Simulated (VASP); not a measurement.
# MoRh (Pm) in VASP: relaxation of the atoms with r2SCAN

Aim: the relaxation of the atoms of MoRh with r2SCAN.

Program: VASP 6.6.1. These are calculated values, not measurements. Logs are shortened: lines on timing, memory, paths and dates and some standing lists are left out, and cuts for length are marked.

## (1) The cell of the first run

The structure is monoclinic, space group Pm (No. 6). Conventional cell: a = 2.795 Å, b = 4.437 Å, c = 2.795 Å, α = 90.00°, β = 120.00°, γ = 90.00°. Within 3.6 Å of Mo (site symmetry m) lie 6 Rh at 2.70 to 2.77 Å and 6 Mo at 2.80 Å. Rh (site symmetry m) has 6 Mo at 2.70 to 2.77 Å and 6 Rh at 2.80 Å within 3.6 Å.

## (2) Relaxation of the atoms, r2SCAN

POSCAR reads:

```
MoRh
1.0
    2.7954327600      0.0000000000      0.0000000000
   -1.3977163800      2.4209157800      0.0000000000
    0.0000000000      0.0000000000      4.4373670000
Mo Rh
1 1
Direct
    0.0000000000      0.0000000000      0.5000000000
    0.3615463200      0.6873200100      0.0000000000
```

INCAR.step1 reads:

```
SYSTEM = MoRh
PREC = Accurate
ENCUT = 520
ISMEAR = -1
SIGMA = 0.1
LREAL = .False.
LASPH = .True.
NELM = 60
GGA = PE
ALGO = Normal
EDIFF = 1E-4
LWAVE = .True.
LCHARG = .False.
```

INCAR.step2 reads:

```
SYSTEM = MoRh
PREC = Accurate
ENCUT = 520
EDIFF = 1E-7
ISMEAR = -1
SIGMA = 0.1
LREAL = .False.
LASPH = .True.
NELM = 60
ALGO = Normal
ISIF = 2
LWAVE = .False.
LCHARG = .False.
METAGGA = R2SCAN
LMIXTAU = .True.
IBRION = 2
NSW = 100
EDIFFG = -0.01
ISTART = 1
```

KPOINTS reads:

```
regular mesh
0
Gamma
  7 7 4
  0 0 0
```

Potentials or basis: VASP PAW PBE potentials, release 64 (Mo_sv, Rh_pv).

The run is started by

```sh
$ cat potpaw_PBE.64/Mo_sv/POTCAR potpaw_PBE.64/Rh_pv/POTCAR > POTCAR
$ cp INCAR.step1 INCAR
$ mpirun -np 1 vasp_std > vasp.out
$ cp INCAR.step2 INCAR
$ mpirun -np 1 vasp_std > vasp.out
```

OUTCAR:

```text
SYSTEM = MoRh
   PREC = Accurate
   ENCUT = 520
   EDIFF = 1E-7
   ISMEAR = -1
   LREAL = .False.
   LASPH = .True.
   NELM = 60
   ISIF = 2
   METAGGA = R2SCAN
   IBRION = 2
   NSW = 100
   EDIFFG = -0.01
   ISTART = 1

 ion  position               nearest neighbor table
   1  0.000  0.000  0.500-   2 2.70   2 2.70   2 2.76   2 2.76   2 2.77   2 2.77
   2  0.362  0.687  0.000-   1 2.70   1 2.70   1 2.76   1 2.76   1 2.77   1 2.77

  LATTYP: Found a hexagonal cell.
 ALAT       =     2.7954327600
 C/A-ratio  =     1.5873631673

  Lattice vectors:

 A1 = (   2.7954327600,   0.0000000000,   0.0000000000)
 A2 = (  -1.3977163800,   2.4209157800,   0.0000000000)
 A3 = (   0.0000000000,   0.0000000000,   4.4373670000)

Analysis of symmetry for initial positions (statically):
=====================================================================
 Subroutine PRICEL returns:
 Original cell was already a primitive cell.

 Routine SETGRP: Setting up the symmetry group for a
 hexagonal supercell.

 Subroutine GETGRP returns: Found  2 space group operations
 (whereof  2 operations were pure point group operations)
 out of a pool of 24 trial point group operations.

The static configuration has the point symmetry C_1h.

Analysis of symmetry for dynamics (positions and initial velocities):
=====================================================================
 Subroutine PRICEL returns:
 Original cell was already a primitive cell.

 Routine SETGRP: Setting up the symmetry group for a
 hexagonal supercell.

 Subroutine GETGRP returns: Found  2 space group operations
 (whereof  2 operations were pure point group operations)
 out of a pool of 24 trial point group operations.

The dynamic configuration has the point symmetry C_1h.

 Subroutine INISYM returns: Found  2 space group operations
 (whereof  2 operations are pure point group operations),
 and found     1 'primitive' translations

----------------------------------------------------------------------------------------

                                     Primitive cell

  volume of cell :      30.0299

  direct lattice vectors                    reciprocal lattice vectors
     2.795432760  0.000000000  0.000000000     0.357726365  0.206533414  0.000000000
    -1.397716380  2.420915780  0.000000000     0.000000000  0.413066827  0.000000000
     0.000000000  0.000000000  4.437367000     0.000000000  0.000000000  0.225358867

  length of vectors
     2.795432760  2.795432756  4.437367000     0.413066827  0.413066827  0.225358867

  position of ions in fractional coordinates (direct lattice)
     0.000000000  0.000000000  0.500000000
     0.361546320  0.687320010  0.000000000

  ion indices of the primitive-cell ions
   primitive index   ion index
                 1           1
                 2           2

----------------------------------------------------------------------------------------

 KPOINTS: regular mesh

Automatic generation of k-mesh.
 Grid dimensions read from file:
 generate k-points for:    7    7    4

 Generating k-lattice:

  Cartesian coordinates                     Fractional coordinates (reciprocal lattice)
     0.051103766  0.029504773  0.000000000     0.142857143 -0.000000000  0.000000000
     0.000000000  0.059009547  0.000000000     0.000000000  0.142857143  0.000000000
     0.000000000  0.000000000  0.056339717     0.000000000  0.000000000  0.250000000

  Length of vectors
     0.059009547  0.059009547  0.056339717

  Shift w.r.t. Gamma in fractional coordinates (k-lattice)
     0.000000000  0.000000000  0.000000000

 Subroutine IBZKPT returns following result:
 ===========================================

 Found     75 irreducible k-points:

 Following reciprocal coordinates:
            Coordinates               Weight
  0.000000  0.000000  0.000000      1.000000
  0.142857  0.000000  0.000000      2.000000
  0.000000  0.142857  0.000000      2.000000
 -0.142857  0.142857  0.000000      2.000000
  0.285714  0.000000  0.000000      2.000000
  0.000000  0.285714  0.000000      2.000000
[... 16 lines left out ...]
  0.285714  0.285714  0.000000      2.000000
 -0.285714 -0.428571  0.000000      2.000000
 [... further k-points ...]
   k-points           NKPTS =     75   k-points in BZ     NKDIM =     75   number of bands    NBANDS=     18
   number of dos      NEDOS =    301   number of ions     NIONS =      2
   total plane-waves  NPLWV =  20736
   dimension x,y,z NGX =    24 NGY =   24 NGZ =   36
   dimension x,y,z NGXF=    48 NGYF=   48 NGZF=   72
   ions per type =               1   1
   NGX,Y,Z   is equivalent  to a cutoff of  14.27, 14.27, 13.49 a.u.
   NGXF,Y,Z  is equivalent  to a cutoff of  28.55, 28.55, 26.97 a.u.
 SYSTEM =  MoRh
   PREC   = accura    normal or accurate (medium, high low for compatibility)
   ISTART =      1    job   : 0-new  1-cont  2-samecut
   ICHARG =      0    charge: 1-file 2-atom 10-const
   ISPIN  =      1    spin polarized calculation?
   LNONCOLLINEAR =      F non collinear calculations
   LSORBIT =      F    spin-orbit coupling
   LASPH  =      T    aspherical Exc in radial PAW
   ENCUT  =  520.0 eV  38.22 Ry    6.18 a.u.   5.20  5.20  8.25*2*pi/ulx,y,z
   NELM   =     60;   NELMIN=  2; NELMDL=  0     # of ELM steps
   EDIFF  = 0.1E-06   stopping-criterion for ELM
   LREAL  =      F    real-space projection
   EDIFFG = -.1E-01   stopping-criterion for IOM
   NSW    =    100    number of steps for IOM
   IBRION =      2    ionic relax: 0-MD 1-quasi-New 2-CG
   NFREE  =      1    steps in history (QN), initial steepest desc. (CG)
   ISIF   =      2    stress and relaxation
   ISYM   =      2    0-nonsym 1-usesym 2-fastsym
   POTIM  = 0.5000    time-step for ionic-motion
   TEBEG  =    0.0;   TEEND  =   0.0 temperature during run
   PSTRESS=    0.0 pullay stress
   NELECT =      29.0000    total number of electrons
   NUPDOWN=      -1.0000    fix difference up-down
   EMIN   =  10.00;   EMAX   =-10.00  energy-range for DOS
   EFERMI =   0.00;   METHOD = LEGACY
   ISMEAR =    -1;   SIGMA  =   0.10  broadening in eV -4-tet -1-fermi 0-gaus
   EFERMI_NEDOS =   21; number of points for ismear=-14 and -15
   IALGO  =     38    algorithm
   IMIX   =      4    mixing-type and parameters
     AMIX     =   0.40;   BMIX     =  1.00
     AMIX_MAG =   1.60;   BMIX_MAG =  1.00
  volume/ion in A,a.u.               =      15.01       101.33
  Fermi-wavevector in a.u.,A,eV,Ry     =   1.618165  3.057888 35.626283  2.618458
  Thomas-Fermi vector in A             =   2.712472
   LORBIT       =      0    0 simple, 1 ext, 2 COOP (PROOUT), +10 PAW based schemes
   METAGGA = R2SCAN    functional components
   LHFCALC =     F    Hartree Fock is set to
   AEXX    =    0.0000 exact exchange contribution
   IVDW    =     0    specifies the selected vdW correction
   LEPSILON=     F    determine dielectric tensor
   LRPA    =     F    only Hartree local field effects (RPA)
 conjugate gradient relaxation of ions
 non-spin polarized calculation
  energy-cutoff  :      520.00
  volume of cell :       30.03
 maximum number of plane-waves:       821
 NGX is ok and might be reduce to    24
   NGX = 11   NGY = 11   NGZ = 17

--------------------------------------- Ionic step        1  -------------------------------------------

 number of electron      28.9999999 magnetization

 Free energy of the ion-electron system (eV)
  ---------------------------------------------------
  ext. energy  EPLUGINS =         0.00000000
  ---------------------------------------------------
  free energy    TOTEN  =       -50.38522936 eV

  energy without entropy =      -50.32803141  energy(sigma->0) =      -50.35663038

------------------------ aborting loop because EDIFF is reached ----------------------------------------

  FORCE on cell =-STRESS in cart. coord.  units (eV):
  Direction    XX          YY          ZZ          XY          YZ          ZX
  --------------------------------------------------------------------------------------
  -------------------------------------------------------------------------------------
  Total       -1.3441557     -1.5979495     -0.8209004      0.1154975      0.0000000      0.0000000
  in kB      -71.7143504    -85.2549418    -43.7972645      6.1621034      0.0000000      0.0000000
  external PRESSURE =     -66.9221856 kB  Pullay stress =       0.0000000 kB

 VOLUME and BASIS-vectors are now :
 -----------------------------------------------------------------------------
  energy-cutoff  :      520.00
  volume of cell :       30.03
      direct lattice vectors                 reciprocal lattice vectors
     2.795432760  0.000000000  0.000000000     0.357726365  0.206533414  0.000000000
    -1.397716380  2.420915780  0.000000000     0.000000000  0.413066827  0.000000000
     0.000000000  0.000000000  4.437367000     0.000000000  0.000000000  0.225358867
[... 37 lines left out ...]
 POSITION                                       TOTAL-FORCE (eV/Angst)
 -----------------------------------------------------------------------------------
      0.01084      0.01113      2.21868         0.129688      0.128869      0.000000
      0.03916      1.65281      0.00000        -0.129688     -0.128869      0.000000
 -----------------------------------------------------------------------------------
    total drift:                                0.000085      0.000070      0.000000

  FREE ENERGIE OF THE ION-ELECTRON SYSTEM (eV)
  ---------------------------------------------------
  free  energy   TOTEN  =       -50.3930847311 eV

  energy  without entropy=      -50.3369229199  energy(sigma->0) =      -50.36500383

--------------------------------------- Ionic step        3  -------------------------------------------

 number of electron      28.9999999 magnetization

 Free energy of the ion-electron system (eV)
  ---------------------------------------------------
  ext. energy  EPLUGINS =         0.00000000
  ---------------------------------------------------
  free energy    TOTEN  =       -50.39672104 eV

  energy without entropy =      -50.34104478  energy(sigma->0) =      -50.36888291

 E-fermi :  11.6753     XC(G=0): -14.7608

 val. band max:       11.6211065494   @ k =   0.0000   0.4286   0.5000
 cond. band min:      11.6838928852   @ k =   0.0000   0.0000   0.2500
 fundamental gap:      0.0627863359
 Fermi energy:        11.6752732525

 k-point     1 :       0.0000    0.0000    0.0000
  band No.  band energies     occupation
      1     -51.2222      2.00000
      2     -36.4896      2.00000
      3     -36.1758      2.00000
      4     -36.1754      2.00000
      5     -24.6360      2.00000
      6     -23.8734      2.00000
[... 10 lines left out ...]
     17      13.0596      0.00000
     18      14.3124      0.00000
[... 463 lines left out ...]
 k-point    24 :      -0.2857   -0.4286    0.0000
  band No.  band energies     occupation
      1     -51.0177      2.00000
      2     -36.5018      2.00000
      3     -36.4146      2.00000
      4     -36.3985      2.00000
      5     -24.8264      2.00000
      6     -24.5218      2.00000
[... 10 lines left out ...]
     17      13.7733      0.00000
     18      17.5253      0.00000

 [... further k-points ...]

------------------------ aborting loop because EDIFF is reached ----------------------------------------

  FORCE on cell =-STRESS in cart. coord.  units (eV):
  Direction    XX          YY          ZZ          XY          YZ          ZX
  --------------------------------------------------------------------------------------
  -------------------------------------------------------------------------------------
  Total       -1.4985577     -1.4910032     -0.8694670     -0.0003757      0.0000000      0.0000000
  in kB      -79.9521151    -79.5490645    -46.3884212     -0.0200457      0.0000000      0.0000000
  external PRESSURE =     -68.6298669 kB  Pullay stress =       0.0000000 kB

 VOLUME and BASIS-vectors are now :
 -----------------------------------------------------------------------------
  energy-cutoff  :      520.00
  volume of cell :       30.03
      direct lattice vectors                 reciprocal lattice vectors
     2.795432760  0.000000000  0.000000000     0.357726365  0.206533414  0.000000000
    -1.397716380  2.420915780  0.000000000     0.000000000  0.413066827  0.000000000
     0.000000000  0.000000000  4.437367000     0.000000000  0.000000000  0.225358867

 POSITION                                       TOTAL-FORCE (eV/Angst)
 -----------------------------------------------------------------------------------
      0.02507      0.02575      2.21868        -0.000690     -0.007008      0.000000
      0.02493      1.63820      0.00000         0.000690      0.007008      0.000000
 -----------------------------------------------------------------------------------
    total drift:                                0.000129      0.000116     -0.000000

  FREE ENERGIE OF THE ION-ELECTRON SYSTEM (eV)
  ---------------------------------------------------
  free  energy   TOTEN  =       -50.3967210380 eV

  energy  without entropy=      -50.3410447802  energy(sigma->0) =      -50.36888291

 reached required accuracy - stopping structural energy minimisation
```

Run time: 7.1 min. Hardware: 1 thread of Intel Xeon 8259CL, shared host; peak memory 0.2 GiB.

Results:

```yaml
Free_energy: -50.3967 eV
Energy_gained_by_relaxing: 5.7 meV/atom
Ionic_steps: 3
Pressure_after_relaxing: -6.9 GPa
Largest_force_after_relaxing: 0.007 eV/Å
Band_gap_on_the_k_mesh: zero (an odd number of electrons rules out a gap without spin polarisation)
```

Forces in eV/Å, atoms in the order of the input:
```
Mo  -0.001 -0.007  0.000
Rh   0.001  0.007  0.000
```

The path:
| step | energy change (eV) | largest force (eV/Å) | pressure (GPa) |
| --- | --- | --- | --- |
| 1 | 0.0000 | 0.3220 | -6.69 |
| 2 | -0.0079 | 0.1828 | -6.81 |
| 3 | -0.0115 | 0.0070 | -6.86 |

Final structure:
```
CELL_PARAMETERS angstrom
2.79543 0.00000 0.00000
-1.39772 2.42092 0.00000
0.00000 0.00000 4.43737
ATOMIC_POSITIONS crystal
Mo 0.01428 0.01063 0.50000
Rh 0.34726 0.67669 0.00000
```

Levels at points of the mesh, in eV from the Fermi level:
```
           k point  band 12  band 13  band 14  band 15  band 16  band 17  band 18
(0.00, 0.00, 0.00)    -1.89    -1.53    -1.52    -0.48    -0.48     1.38     2.64
(0.00, 0.00, 0.50)    -2.87    -2.01    -2.01    -1.57     0.53     0.54     2.55
```

Caveat: the k points lie up to 0.37 Å⁻¹ apart, too coarse for converged energies and pressures of a metal; the PAW data sets were made with another functional, which shifts forces and pressure a little.
